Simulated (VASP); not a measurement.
# ThP (Fm-3m) in VASP: single point with r2SCAN

Aim: the single point of ThP with r2SCAN.

Program: VASP 6.6.1. These are calculated values, not measurements. Logs are shortened: lines on timing, memory, paths and dates and some standing lists are left out, and cuts for length are marked.

### Step 1. The structure

The structure is cubic, space group Fm-3m (No. 225). Conventional cell: a = 5.827 Å, b = 5.827 Å, c = 5.827 Å, α = 90.00°, β = 90.00°, γ = 90.00°. Around Th (site symmetry m-3m) lie 6 P at 2.91 Å. Around P (site symmetry m-3m) lie 6 Th at 2.91 Å.

### Step 2. Single point, r2SCAN

POSCAR

```
ThP
1.0
    0.0000000000      2.9135000000      2.9135000000
    2.9135000000      0.0000000000      2.9135000000
    2.9135000000      2.9135000000      0.0000000000
Th P
1 1
Direct
    0.0000000000      0.0000000000      0.0000000000
    0.5000000000      0.5000000000      0.5000000000
```

INCAR.step1

```
SYSTEM = ThP
PREC     = Accurate       ! precision mode
ENCUT    = 520            ! plane-wave cutoff, eV
ISMEAR   = -1             ! smearing method
SIGMA    = 0.03           ! smearing width, eV
LREAL    = .False.        ! projectors in reciprocal space
LASPH    = .True.         ! aspherical terms in the spheres
NELM     = 100            ! most SCF steps
NBANDS   = 16             ! bands
GGA      = PE             ! functional
ALGO     = Normal         ! electronic algorithm
EDIFF    = 1E-4           ! SCF threshold, eV
LWAVE    = .True.         ! write WAVECAR
LCHARG   = .False.        ! write CHGCAR
```

INCAR.step2

```
SYSTEM = ThP
PREC     = Accurate       ! precision mode
ENCUT    = 520            ! plane-wave cutoff, eV
EDIFF    = 1E-7           ! SCF threshold, eV
ISMEAR   = -1             ! smearing method
SIGMA    = 0.03           ! smearing width, eV
LREAL    = .False.        ! projectors in reciprocal space
LASPH    = .True.         ! aspherical terms in the spheres
NELM     = 100            ! most SCF steps
ALGO     = Normal         ! electronic algorithm
ISIF     = 2              ! what is computed and relaxed
LWAVE    = .False.        ! write WAVECAR
LCHARG   = .True.         ! write CHGCAR
METAGGA  = R2SCAN         ! meta-GGA
LMIXTAU  = .True.       
LELF     = .True.         ! ELF
LVHAR    = .True.       
NBANDS   = 16             ! bands
ISTART   = 1
```

KPOINTS

```
Automatic mesh
0
Gamma
  11 11 11
  0 0 0
```

Potentials or basis: VASP PAW PBE potentials, release 64 (Th, P).

The run is started by

```sh
cat potpaw_PBE.64/Th/POTCAR potpaw_PBE.64/P/POTCAR > POTCAR
cp INCAR.step1 INCAR
mpirun -np 1 vasp_std > vasp.out
cp INCAR.step2 INCAR
mpirun -np 1 vasp_std > vasp.out
```

OUTCAR:

```text
SYSTEM = ThP
   PREC = Accurate
   ENCUT = 520
   EDIFF = 1E-7
   ISMEAR = -1
   LREAL = .False.
   LASPH = .True.
   NELM = 100
   ISIF = 2
   METAGGA = R2SCAN
   ISTART = 1

 ion  position               nearest neighbor table
   1  0.000  0.000  0.000-   2 2.91   2 2.91   2 2.91   2 2.91   2 2.91   2 2.91
   2  0.500  0.500  0.500-   1 2.91   1 2.91   1 2.91   1 2.91   1 2.91   1 2.91

  LATTYP: Found a face centered cubic cell.
 ALAT       =     5.8270000000

  Lattice vectors:

 A1 = (   0.0000000000,   2.9135000000,   2.9135000000)
 A2 = (   2.9135000000,   0.0000000000,   2.9135000000)
 A3 = (   2.9135000000,   2.9135000000,   0.0000000000)

Analysis of symmetry for initial positions (statically):
=====================================================================
 Subroutine PRICEL returns:
 Original cell was already a primitive cell.

 Routine SETGRP: Setting up the symmetry group for a
 face centered cubic supercell.

 Subroutine GETGRP returns: Found 48 space group operations
 (whereof 48 operations were pure point group operations)
 out of a pool of 48 trial point group operations.

The static configuration has the point symmetry O_h .

Analysis of symmetry for dynamics (positions and initial velocities):
=====================================================================
 Subroutine PRICEL returns:
 Original cell was already a primitive cell.

 Routine SETGRP: Setting up the symmetry group for a
 face centered cubic supercell.

 Subroutine GETGRP returns: Found 48 space group operations
 (whereof 48 operations were pure point group operations)
 out of a pool of 48 trial point group operations.

The dynamic configuration has the point symmetry O_h .

 Subroutine INISYM returns: Found 48 space group operations
 (whereof 48 operations are pure point group operations),
 and found     1 'primitive' translations

----------------------------------------------------------------------------------------

                                     Primitive cell

  volume of cell :      49.4624

  direct lattice vectors                    reciprocal lattice vectors
     0.000000000  2.913500000  2.913500000    -0.171614896  0.171614896  0.171614896
     2.913500000  0.000000000  2.913500000     0.171614896 -0.171614896  0.171614896
     2.913500000  2.913500000  0.000000000     0.171614896  0.171614896 -0.171614896

  length of vectors
     4.120311214  4.120311214  4.120311214     0.297245720  0.297245720  0.297245720

  position of ions in fractional coordinates (direct lattice)
     0.000000000  0.000000000  0.000000000
     0.500000000  0.500000000  0.500000000

  ion indices of the primitive-cell ions
   primitive index   ion index
                 1           1
                 2           2

----------------------------------------------------------------------------------------

 KPOINTS: Automatic mesh

Automatic generation of k-mesh.
 Grid dimensions read from file:
 generate k-points for:   11   11   11

 Generating k-lattice:

  Cartesian coordinates                     Fractional coordinates (reciprocal lattice)
    -0.015601354  0.015601354  0.015601354     0.090909091  0.000000000  0.000000000
     0.015601354 -0.015601354  0.015601354     0.000000000  0.090909091  0.000000000
     0.015601354  0.015601354 -0.015601354     0.000000000  0.000000000  0.090909091

  Length of vectors
     0.027022338  0.027022338  0.027022338

  Shift w.r.t. Gamma in fractional coordinates (k-lattice)
     0.000000000  0.000000000  0.000000000

 Subroutine IBZKPT returns following result:
 ===========================================

 Found     56 irreducible k-points:

 Following reciprocal coordinates:
            Coordinates               Weight
  0.000000  0.000000  0.000000      1.000000
  0.090909  0.000000  0.000000      8.000000
  0.181818  0.000000  0.000000      8.000000
  0.272727  0.000000  0.000000      8.000000
  0.363636  0.000000  0.000000      8.000000
  0.454545  0.000000  0.000000      8.000000
[... 16 lines left out ...]
 -0.272727  0.181818  0.000000     24.000000
 -0.181818  0.181818  0.000000     12.000000
 [... further k-points ...]
   k-points           NKPTS =     56   k-points in BZ     NKDIM =     56   number of bands    NBANDS=     16
   number of dos      NEDOS =    301   number of ions     NIONS =      2
   total plane-waves  NPLWV =  32768
   dimension x,y,z NGX =    32 NGY =   32 NGZ =   32
   dimension x,y,z NGXF=    64 NGYF=   64 NGZF=   64
   ions per type =               1   1
   NGX,Y,Z   is equivalent  to a cutoff of  12.91, 12.91, 12.91 a.u.
   NGXF,Y,Z  is equivalent  to a cutoff of  25.82, 25.82, 25.82 a.u.
 SYSTEM =  ThP
   PREC   = accura    normal or accurate (medium, high low for compatibility)
   ISTART =      1    job   : 0-new  1-cont  2-samecut
   ICHARG =      0    charge: 1-file 2-atom 10-const
   ISPIN  =      1    spin polarized calculation?
   LNONCOLLINEAR =      F non collinear calculations
   LSORBIT =      F    spin-orbit coupling
   LASPH  =      T    aspherical Exc in radial PAW
   ENCUT  =  520.0 eV  38.22 Ry    6.18 a.u.   7.66  7.66  7.66*2*pi/ulx,y,z
   NELM   =    100;   NELMIN=  2; NELMDL=  0     # of ELM steps
   EDIFF  = 0.1E-06   stopping-criterion for ELM
   LREAL  =      F    real-space projection
   EDIFFG = 0.1E-05   stopping-criterion for IOM
   NSW    =      0    number of steps for IOM
   IBRION =     -1    ionic relax: 0-MD 1-quasi-New 2-CG
   NFREE  =      0    steps in history (QN), initial steepest desc. (CG)
   ISIF   =      2    stress and relaxation
   ISYM   =      2    0-nonsym 1-usesym 2-fastsym
   POTIM  = 0.5000    time-step for ionic-motion
   TEBEG  =    0.0;   TEEND  =   0.0 temperature during run
   PSTRESS=    0.0 pullay stress
   NELECT =      17.0000    total number of electrons
   NUPDOWN=      -1.0000    fix difference up-down
   EMIN   =  10.00;   EMAX   =-10.00  energy-range for DOS
   EFERMI =   0.00;   METHOD = LEGACY
   ISMEAR =    -1;   SIGMA  =   0.03  broadening in eV -4-tet -1-fermi 0-gaus
   EFERMI_NEDOS =   21; number of points for ismear=-14 and -15
   IALGO  =     38    algorithm
   IMIX   =      4    mixing-type and parameters
     AMIX     =   0.40;   BMIX     =  1.00
     AMIX_MAG =   1.60;   BMIX_MAG =  1.00
  volume/ion in A,a.u.               =      24.73       166.89
  Fermi-wavevector in a.u.,A,eV,Ry     =   1.146743  2.167030 17.891928  1.315020
  Thomas-Fermi vector in A             =   2.283426
   LORBIT       =      0    0 simple, 1 ext, 2 COOP (PROOUT), +10 PAW based schemes
   METAGGA = R2SCAN    functional components
   LHFCALC =     F    Hartree Fock is set to
   AEXX    =    0.0000 exact exchange contribution
   IVDW    =     0    specifies the selected vdW correction
   LEPSILON=     F    determine dielectric tensor
   LRPA    =     F    only Hartree local field effects (RPA)
 non-spin polarized calculation
  energy-cutoff  :      520.00
  volume of cell :       49.46
 maximum number of plane-waves:      1363
   NGX = 15   NGY = 15   NGZ = 15

 number of electron      17.0000000 magnetization

 Free energy of the ion-electron system (eV)
  ---------------------------------------------------
  ext. energy  EPLUGINS =         0.00000000
  ---------------------------------------------------
  free energy    TOTEN  =       -85.92203165 eV

  energy without entropy =      -85.91858629  energy(sigma->0) =      -85.92030897

 E-fermi :   7.8211     XC(G=0): -11.2465

 val. band max:        7.7674378502   @ k =   0.4545   0.1818   0.0000
 cond. band min:       7.8347420123   @ k =  -0.0909   0.0909   0.0000
 fundamental gap:      0.0673041622
 Fermi energy:         7.8210905931

 k-point     1 :       0.0000    0.0000    0.0000
  band No.  band energies     occupation
      1     -33.0742      2.00000
      2     -10.2847      2.00000
      3     -10.2847      2.00000
      4     -10.2847      2.00000
      5      -3.9452      2.00000
      6       5.8693      2.00000
[... 8 lines left out ...]
     15      10.8630      0.00000
     16      10.8630      0.00000

 k-point     2 :       0.0909    0.0000    0.0000
  band No.  band energies     occupation
      1     -33.0704      2.00000
      2     -10.3917      2.00000
      3     -10.2910      2.00000
      4     -10.2910      2.00000
      5      -3.7618      2.00000
      6       5.4723      2.00000
[... 8 lines left out ...]
     15      10.8664      0.00000
     16      10.8964      0.00000

 k-point     3 :       0.1818    0.0000    0.0000
  band No.  band energies     occupation
      1     -33.0604      2.00000
      2     -10.6574      2.00000
      3     -10.3079      2.00000
      4     -10.3079      2.00000
      5      -3.2785      2.00000
      6       4.6044      2.00000
[... 8 lines left out ...]
     15      10.8754      0.00000
     16      11.0034      0.00000

 k-point     4 :       0.2727    0.0000    0.0000
  band No.  band energies     occupation
      1     -33.0473      2.00000
      2     -10.9683      2.00000
      3     -10.3299      2.00000
      4     -10.3299      2.00000
      5      -2.6430      2.00000
      6       3.6633      2.00000
[... 8 lines left out ...]
     15      10.8873      0.00000
     16      11.2002      0.00000
[... 324 lines left out ...]
 k-point    22 :      -0.3636    0.1818    0.0000
  band No.  band energies     occupation
      1     -33.0238      2.00000
      2     -11.2150      2.00000
      3     -10.5856      2.00000
      4     -10.3861      2.00000
      5      -2.0455      2.00000
      6       2.8739      2.00000
[... 8 lines left out ...]
     15      10.7846      0.00000
     16      11.8567      0.00000

 k-point    23 :      -0.2727    0.1818    0.0000
  band No.  band energies     occupation
      1     -33.0319      2.00000
      2     -11.0948      2.00000
      3     -10.5668      2.00000
      4     -10.3440      2.00000
      5      -2.2315      2.00000
      6       3.0098      2.00000
[... 8 lines left out ...]
     15      10.7964      0.00000
     16      11.5140      0.00000

 k-point    24 :      -0.1818    0.1818    0.0000
  band No.  band energies     occupation
      1     -33.0430      2.00000
      2     -10.9336      2.00000
      3     -10.4931      2.00000
      4     -10.3108      2.00000
      5      -2.5905      2.00000
      6       3.4225      2.00000
[... 8 lines left out ...]
     15      10.8233      0.00000
     16      11.2598      0.00000

 [... further k-points ...]

------------------------ aborting loop because EDIFF is reached ----------------------------------------

  FORCE on cell =-STRESS in cart. coord.  units (eV):
  Direction    XX          YY          ZZ          XY          YZ          ZX
  --------------------------------------------------------------------------------------
  -------------------------------------------------------------------------------------
  Total        0.7618092      0.7618092      0.7618092     -0.0000000     -0.0000000     -0.0000000
  in kB       24.6763965     24.6763965     24.6763965     -0.0000000     -0.0000000     -0.0000000
  external PRESSURE =      24.6763965 kB  Pullay stress =       0.0000000 kB

 VOLUME and BASIS-vectors are now :
 -----------------------------------------------------------------------------
  energy-cutoff  :      520.00
  volume of cell :       49.46
      direct lattice vectors                 reciprocal lattice vectors
     0.000000000  2.913500000  2.913500000    -0.171614896  0.171614896  0.171614896
     2.913500000  0.000000000  2.913500000     0.171614896 -0.171614896  0.171614896
     2.913500000  2.913500000  0.000000000     0.171614896  0.171614896 -0.171614896

 POSITION                                       TOTAL-FORCE (eV/Angst)
 -----------------------------------------------------------------------------------
      0.00000      0.00000      0.00000        -0.000000      0.000000      0.000000
      2.91350      2.91350      2.91350         0.000000     -0.000000     -0.000000
 -----------------------------------------------------------------------------------
    total drift:                                0.000000     -0.000000     -0.000000

  FREE ENERGIE OF THE ION-ELECTRON SYSTEM (eV)
  ---------------------------------------------------
  free  energy   TOTEN  =       -85.9220316451 eV

  energy  without entropy=      -85.9185862858  energy(sigma->0) =      -85.92030897
```

Wall time 100 s (1 thread of Intel Xeon Platinum 8488C (Sapphire Rapids), shared host); peak memory 0.23 GiB.

What came out:

```
Free energy            : -85.9220 eV
Pressure               : 2.5 GPa
Band gap on the k mesh : none (metal or under the smearing width)
```

Caveat: the PAW data sets were made with another functional, which shifts forces and pressure a little; spin-orbit coupling is left out, which moves the levels of the heavy elements.
